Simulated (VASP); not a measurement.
# Ba4Al4Sn3 (a cell with a defect) in VASP: single point with r2SCAN+D4

Aim: the single point of Ba4Al4Sn3 (a cell with a defect) with r2SCAN+D4.

All numbers are computed with VASP 6.6.1; they aren't measurements. Logs are shortened: lines on timing, memory, paths and dates and some standing lists are left out, and cuts for length are marked.

**1. The cell of the first run**

The cell holds a defect, 11 atoms: a = 9.393 Å, b = 9.393 Å, c = 5.177 Å, α = 90.00°, β = 90.00°, γ = 120.00°.

**2. Single point, r2SCAN+D4**

Contents of POSCAR:

```
Ba4Al4Sn3
1.0
    9.3930083929      0.0000000000      0.0000000000
   -4.6965041964      8.1345838862      0.0000000000
    0.0000000000      0.0000000000      5.1774440000
Ba Al Sn
4 4 3
Direct
    0.3333333333      0.1666666667      0.0000000000
    0.3333333333      0.6666666667      0.0000000000
    0.8333333333      0.1666666667      0.0000000000
    0.8333333333      0.6666666667      0.0000000000
    0.0000000000      0.0000000000      0.5000000000
    0.0000000000      0.5000000000      0.5000000000
    0.5000000000      0.0000000000      0.5000000000
    0.5000000000      0.5000000000      0.5000000000
    0.1666666667      0.8333333333      0.5000000000
    0.6666666667      0.3333333333      0.5000000000
    0.6666666667      0.8333333333      0.5000000000
```

Contents of INCAR.step1:

```
PREC = Accurate
ENCUT = 440
ISMEAR = 1
SIGMA = 0.1
LREAL = F
LASPH = T
NELM = 120
NBANDS = 58
GGA = PE
ALGO = Normal
EDIFF = 1E-5
LWAVE = T
LCHARG = F
GGA_COMPAT = F
```

Contents of INCAR.step2:

```
PREC = Accurate
ENCUT = 440
EDIFF = 1E-6
ISMEAR = 1
SIGMA = 0.1
LREAL = F
LASPH = T
NELM = 120
ALGO = Normal
ISIF = 2
LWAVE = F
LCHARG = T
METAGGA = R2SCAN
LMIXTAU = T
IVDW = 13
VDW_S6 = 1.0
VDW_S8 = 0.6018749
VDW_A1 = 0.51559235
VDW_A2 = 5.77342911
LELF = T
LVHAR = T
NBANDS = 58
ISTART = 1
GGA_COMPAT = F
```

Contents of KPOINTS:

```
regular mesh
0
Gamma
  2 2 3
```

Potentials or basis: VASP PAW PBE potentials, release 64 (Ba_sv, Al, Sn_d).

On the command line:

```console
cat potpaw_PBE.64/Ba_sv/POTCAR potpaw_PBE.64/Al/POTCAR potpaw_PBE.64/Sn_d/POTCAR > POTCAR
cp INCAR.step1 INCAR
mpirun -np 1 vasp_std > vasp.out
cp INCAR.step2 INCAR
mpirun -np 1 vasp_std > vasp.out
```

OUTCAR:

```text
PREC = Accurate
   ENCUT = 440
   EDIFF = 1E-6
   ISMEAR = 1
   LREAL = F
   LASPH = T
   NELM = 120
   ISIF = 2
   METAGGA = R2SCAN
   IVDW = 13
   ISTART = 1

 ion  position               nearest neighbor table
   1  0.333  0.167  0.000-   8 3.75   8 3.75   5 3.75   5 3.75   7 3.75   7 3.75   9 3.75   9 3.75
                            10 3.75  10 3.75   2 4.70   2 4.70   3 4.70   3 4.70   4 4.70   4 4.70
   2  0.333  0.667  0.000-   9 3.75   9 3.75   7 3.75   7 3.75   6 3.75   6 3.75   8 3.75   8 3.75
                            11 3.75  11 3.75   1 4.70   1 4.70   4 4.70   4 4.70   3 4.70   3 4.70
   3  0.833  0.167  0.000-  10 3.75  10 3.75   6 3.75   6 3.75   7 3.75   7 3.75   5 3.75   5 3.75
                            11 3.75  11 3.75   4 4.70   4 4.70   1 4.70   1 4.70   2 4.70   2 4.70
   4  0.833  0.667  0.000-  11 3.75  11 3.75   5 3.75   5 3.75   8 3.75   8 3.75   6 3.75   6 3.75
                            10 3.75  10 3.75   9 3.75   9 3.75   3 4.70   3 4.70   2 4.70   2 4.70
   5  0.000  0.000  0.500-  11 2.71   9 2.71   4 3.75   4 3.75   1 3.75   1 3.75   3 3.75   3 3.75

   6  0.000  0.500  0.500-   9 2.71  10 2.71   3 3.75   3 3.75   2 3.75   2 3.75   4 3.75   4 3.75

   7  0.500  0.000  0.500-  10 2.71   9 2.71  11 2.71   2 3.75   2 3.75   3 3.75   3 3.75   1 3.75
                             1 3.75
   8  0.500  0.500  0.500-  11 2.71  10 2.71   1 3.75   1 3.75   4 3.75   4 3.75   2 3.75   2 3.75

   9  0.167  0.833  0.500-   6 2.71   7 2.71   5 2.71   2 3.75   2 3.75   1 3.75   1 3.75   4 3.75
                             4 3.75
  10  0.667  0.333  0.500-   7 2.71   6 2.71   8 2.71   3 3.75   3 3.75   4 3.75   4 3.75   1 3.75
                             1 3.75
  11  0.667  0.833  0.500-   8 2.71   5 2.71   7 2.71   4 3.75   4 3.75   3 3.75   3 3.75   2 3.75
                             2 3.75

  LATTYP: Found a hexagonal cell.
 ALAT       =     9.3930083929
 C/A-ratio  =     0.5512018922

  Lattice vectors:

 A1 = (   9.3930083929,   0.0000000000,   0.0000000000)
 A2 = (  -4.6965041964,   8.1345838862,   0.0000000000)
 A3 = (   0.0000000000,   0.0000000000,   5.1774440000)

Analysis of symmetry for initial positions (statically):
=====================================================================
 Subroutine PRICEL returns:
 Original cell was already a primitive cell.

 Routine SETGRP: Setting up the symmetry group for a
 hexagonal supercell.

 Subroutine GETGRP returns: Found 12 space group operations
 (whereof  4 operations were pure point group operations)
 out of a pool of 24 trial point group operations.

The static configuration has the point symmetry C_2v.
 The point group associated with its full space group is D_3h.

Analysis of symmetry for dynamics (positions and initial velocities):
=====================================================================
 Subroutine PRICEL returns:
 Original cell was already a primitive cell.

 Routine SETGRP: Setting up the symmetry group for a
 hexagonal supercell.

 Subroutine GETGRP returns: Found 12 space group operations
 (whereof  4 operations were pure point group operations)
 out of a pool of 24 trial point group operations.

The dynamic configuration has the point symmetry C_2v.
 The point group associated with its full space group is D_3h.

 Subroutine INISYM returns: Found 12 space group operations
 (whereof  4 operations are pure point group operations),
 and found     1 'primitive' translations

----------------------------------------------------------------------------------------

                                     Primitive cell

  volume of cell :     395.5993

  direct lattice vectors                    reciprocal lattice vectors
     9.393008393  0.000000000  0.000000000     0.106462164  0.061465959  0.000000000
    -4.696504196  8.134583886  0.000000000     0.000000000  0.122931918  0.000000000
     0.000000000  0.000000000  5.177444000     0.000000000  0.000000000  0.193145498

  length of vectors
     9.393008393  9.393008393  5.177444000     0.122931918  0.122931918  0.193145498

  position of ions in fractional coordinates (direct lattice)
     0.333333333  0.166666667  0.000000000
     0.333333333  0.666666667  0.000000000
     0.833333333  0.166666667  0.000000000
     0.833333333  0.666666667  0.000000000
     0.000000000  0.000000000  0.500000000
     0.000000000  0.500000000  0.500000000
     0.500000000  0.000000000  0.500000000
     0.500000000  0.500000000  0.500000000
     0.166666667  0.833333333  0.500000000
     0.666666667  0.333333333  0.500000000
     0.666666667  0.833333333  0.500000000

  ion indices of the primitive-cell ions
   primitive index   ion index
                 1           1
                 2           2
                 3           3
                 4           4
                 5           5
                 6           6
                 7           7
                 8           8
                 9           9
                10          10
                11          11

----------------------------------------------------------------------------------------

 KPOINTS: regular mesh

Automatic generation of k-mesh.
 Grid dimensions read from file:
 generate k-points for:    2    2    3

 Generating k-lattice:

  Cartesian coordinates                     Fractional coordinates (reciprocal lattice)
     0.053231082  0.030732980  0.000000000     0.500000000  0.000000000  0.000000000
     0.000000000  0.061465959  0.000000000     0.000000000  0.500000000  0.000000000
     0.000000000  0.000000000  0.064381833     0.000000000  0.000000000  0.333333333

  Length of vectors
     0.061465959  0.061465959  0.064381833

  Shift w.r.t. Gamma in fractional coordinates (k-lattice)
     0.000000000  0.000000000  0.000000000

 Subroutine IBZKPT returns following result:
 ===========================================

 Found      4 irreducible k-points:

 Following reciprocal coordinates:
            Coordinates               Weight
  0.000000  0.000000  0.000000      1.000000
  0.500000  0.000000  0.000000      3.000000
  0.000000  0.000000  0.333333      2.000000
  0.500000  0.000000  0.333333      6.000000
   k-points           NKPTS =      4   k-points in BZ     NKDIM =      4   number of bands    NBANDS=     58
   number of dos      NEDOS =    301   number of ions     NIONS =     11
   total plane-waves  NPLWV = 147456
   dimension x,y,z NGX =    64 NGY =   64 NGZ =   36
   dimension x,y,z NGXF=   128 NGYF=  128 NGZF=   72
   ions per type =               4   4   3
   NGX,Y,Z   is equivalent  to a cutoff of  11.33, 11.33, 11.56 a.u.
   NGXF,Y,Z  is equivalent  to a cutoff of  22.65, 22.65, 23.12 a.u.
 SYSTEM =  unknown system
   PREC   = accura    normal or accurate (medium, high low for compatibility)
   ISTART =      1    job   : 0-new  1-cont  2-samecut
   ICHARG =      0    charge: 1-file 2-atom 10-const
   ISPIN  =      1    spin polarized calculation?
   LNONCOLLINEAR =      F non collinear calculations
   LSORBIT =      F    spin-orbit coupling
   LASPH  =      T    aspherical Exc in radial PAW
   ENCUT  =  440.0 eV  32.34 Ry    5.69 a.u.  16.07 16.07  8.86*2*pi/ulx,y,z
   NELM   =    120;   NELMIN=  2; NELMDL=  0     # of ELM steps
   EDIFF  = 0.1E-05   stopping-criterion for ELM
   LREAL  =      F    real-space projection
   EDIFFG = 0.1E-04   stopping-criterion for IOM
   NSW    =      0    number of steps for IOM
   IBRION =     -1    ionic relax: 0-MD 1-quasi-New 2-CG
   NFREE  =      0    steps in history (QN), initial steepest desc. (CG)
   ISIF   =      2    stress and relaxation
   ISYM   =      2    0-nonsym 1-usesym 2-fastsym
   POTIM  = 0.5000    time-step for ionic-motion
   TEBEG  =    0.0;   TEEND  =   0.0 temperature during run
   PSTRESS=    0.0 pullay stress
   NELECT =      94.0000    total number of electrons
   NUPDOWN=      -1.0000    fix difference up-down
   EMIN   =  10.00;   EMAX   =-10.00  energy-range for DOS
   EFERMI =   0.00;   METHOD = LEGACY
   ISMEAR =     1;   SIGMA  =   0.10  broadening in eV -4-tet -1-fermi 0-gaus
   EFERMI_NEDOS =   21; number of points for ismear=-14 and -15
   IALGO  =     38    algorithm
   IMIX   =      4    mixing-type and parameters
     AMIX     =   0.40;   BMIX     =  1.00
     AMIX_MAG =   1.60;   BMIX_MAG =  1.00
  volume/ion in A,a.u.               =      35.96       242.69
  Fermi-wavevector in a.u.,A,eV,Ry     =   1.013987  1.916157 13.989091  1.028169
  Thomas-Fermi vector in A             =   2.147188
   LORBIT       =      0    0 simple, 1 ext, 2 COOP (PROOUT), +10 PAW based schemes
   METAGGA = R2SCAN    functional components
   LHFCALC =     F    Hartree Fock is set to
   AEXX    =    0.0000 exact exchange contribution
   IVDW    =    13    specifies the selected vdW correction
   LEPSILON=     F    determine dielectric tensor
   LRPA    =     F    only Hartree local field effects (RPA)
 non-spin polarized calculation
 Methfessel and Paxton  Order N= 1 SIGMA  =   0.10
  energy-cutoff  :      440.00
  volume of cell :      395.60
 maximum number of plane-waves:      8296
   NGX = 33   NGY = 33   NGZ = 17

 number of electron      94.0000015 magnetization

 Free energy of the ion-electron system (eV)
  ---------------------------------------------------
  ext. energy  EPLUGINS =         0.00000000
  ---------------------------------------------------
  free energy    TOTEN  =      -210.88031323 eV

  energy without entropy =     -210.86043081  energy(sigma->0) =     -210.87368576

 E-fermi :   3.8147     XC(G=0):  -9.0000

 val. band max:        3.7888943294   @ k =   0.5000   0.0000   0.0000
 cond. band min:       3.8250053718   @ k =   0.5000   0.0000   0.3333
 fundamental gap:      0.0361110423
 Fermi energy:         3.8147153540

 k-point     1 :       0.0000    0.0000    0.0000
  band No.  band energies     occupation
      1     -25.6067      2.00000
      2     -25.5949      2.00000
      3     -25.5949      2.00000
      4     -25.3472      2.00000
      5     -18.0944      2.00000
      6     -18.0944      2.00000
[... 50 lines left out ...]
     57       6.5199      0.00000
     58       6.6960      0.00000

 k-point     2 :       0.5000    0.0000    0.0000
  band No.  band energies     occupation
      1     -25.6027      2.00000
      2     -25.5988      2.00000
      3     -25.5949      2.00000
      4     -25.3473      2.00000
      5     -18.0943      2.00000
      6     -18.0916      2.00000
[... 50 lines left out ...]
     57       6.1032      0.00000
     58       6.3726      0.00000

 k-point     3 :       0.0000    0.0000    0.3333
  band No.  band energies     occupation
      1     -25.6048      2.00000
      2     -25.5933      2.00000
      3     -25.5933      2.00000
      4     -25.3453      2.00000
      5     -18.0946      2.00000
      6     -18.0946      2.00000
[... 50 lines left out ...]
     57       6.4418      0.00000
     58       6.4418      0.00000

 k-point     4 :       0.5000    0.0000    0.3333
  band No.  band energies     occupation
      1     -25.6009      2.00000
      2     -25.5971      2.00000
      3     -25.5933      2.00000
      4     -25.3455      2.00000
      5     -18.0945      2.00000
      6     -18.0917      2.00000
[... 50 lines left out ...]
     57       6.7490      0.00000
     58       6.7776      0.00000

------------------------ aborting loop because EDIFF is reached ----------------------------------------

  DFT-D4 for vdW energy calculation

  Edisp (eV):   -0.79862

  FORCE on cell =-STRESS in cart. coord.  units (eV):
  Direction    XX          YY          ZZ          XY          YZ          ZX
  --------------------------------------------------------------------------------------
  -------------------------------------------------------------------------------------
  Total      -2.53036    -2.53036    -1.41707    -0.00000     0.00000     0.00000
  in kB     -10.24794   -10.24794    -5.73912    -0.00000     0.00000     0.00000
  external pressure =       -8.75 kB  Pullay stress =        0.00 kB

 VOLUME and BASIS-vectors are now :
 -----------------------------------------------------------------------------
  energy-cutoff  :      440.00
  volume of cell :      395.60
      direct lattice vectors                 reciprocal lattice vectors
     9.393008393  0.000000000  0.000000000     0.106462164  0.061465959  0.000000000
    -4.696504196  8.134583886  0.000000000     0.000000000  0.122931918  0.000000000
     0.000000000  0.000000000  5.177444000     0.000000000  0.000000000  0.193145498

 POSITION                                       TOTAL-FORCE (eV/Angst)
 -----------------------------------------------------------------------------------
      2.34825      1.35576      0.00000         0.058248     -0.033630      0.000000
     -0.00000      5.42306      0.00000         0.000000      0.067259      0.000000
      7.04476      1.35576      0.00000        -0.058248     -0.033630      0.000000
      4.69650      5.42306      0.00000         0.000000      0.000000      0.000000
      0.00000      0.00000      2.58872         0.000000      0.271111      0.000000
     -2.34825      4.06729      2.58872         0.234789     -0.135555      0.000000
      4.69650      0.00000      2.58872         0.000000      0.000000      0.000000
      2.34825      4.06729      2.58872        -0.234789     -0.135555      0.000000
     -2.34825      6.77882      2.58872        -0.015185     -0.008767     -0.000000
      4.69650      2.71153      2.58872         0.000000      0.017534      0.000000
      2.34825      6.77882      2.58872         0.015185     -0.008767     -0.000000
 -----------------------------------------------------------------------------------
    total drift:                                0.000002     -0.000001      0.000000

  FREE ENERGIE OF THE ION-ELECTRON SYSTEM (eV)
  ---------------------------------------------------
  free  energy   TOTEN  =      -211.6789316505 eV

  energy  without entropy=     -211.6590492260  energy(sigma->0) =     -211.67230418
```

Wall time 3.6 min (1 thread of Intel Xeon Platinum 8488C (Sapphire Rapids), shared host); peak memory 0.45 GiB.

Results:

| Property | Result |
| --- | --- |
| Free energy | -211.6789 eV |
| Pressure | -0.9 GPa |
| Largest force | 0.271 eV/Å |
| Band gap on the k mesh | zero (bands 47 and 48 overlap by 0.07 eV) |
| Dispersion energy per atom | -0.073 eV |

Forces on the atoms (eV/Å):
```
Ba   0.058 -0.034  0.000
Ba   0.000  0.067  0.000
Ba  -0.058 -0.034  0.000
Ba   0.000  0.000  0.000
Al   0.000  0.271  0.000
Al   0.235 -0.136  0.000
Al   0.000  0.000  0.000
Al  -0.235 -0.136  0.000
Sn  -0.015 -0.009  0.000
Sn   0.000  0.018  0.000
Sn   0.015 -0.009  0.000
```

Stress tensor (GPa, compression positive):
```
-1.02  0.00  0.00
 0.00 -1.02  0.00
 0.00  0.00 -0.57
```

Caveat: the k points lie up to 0.40 Å⁻¹ apart; the PAW data sets were made with another functional, which shifts forces and pressure a little; spin-orbit coupling is left out, which moves the levels of the heavy elements.

The gap in the log of VASP goes by the Fermi energy; the results here count the filled bands.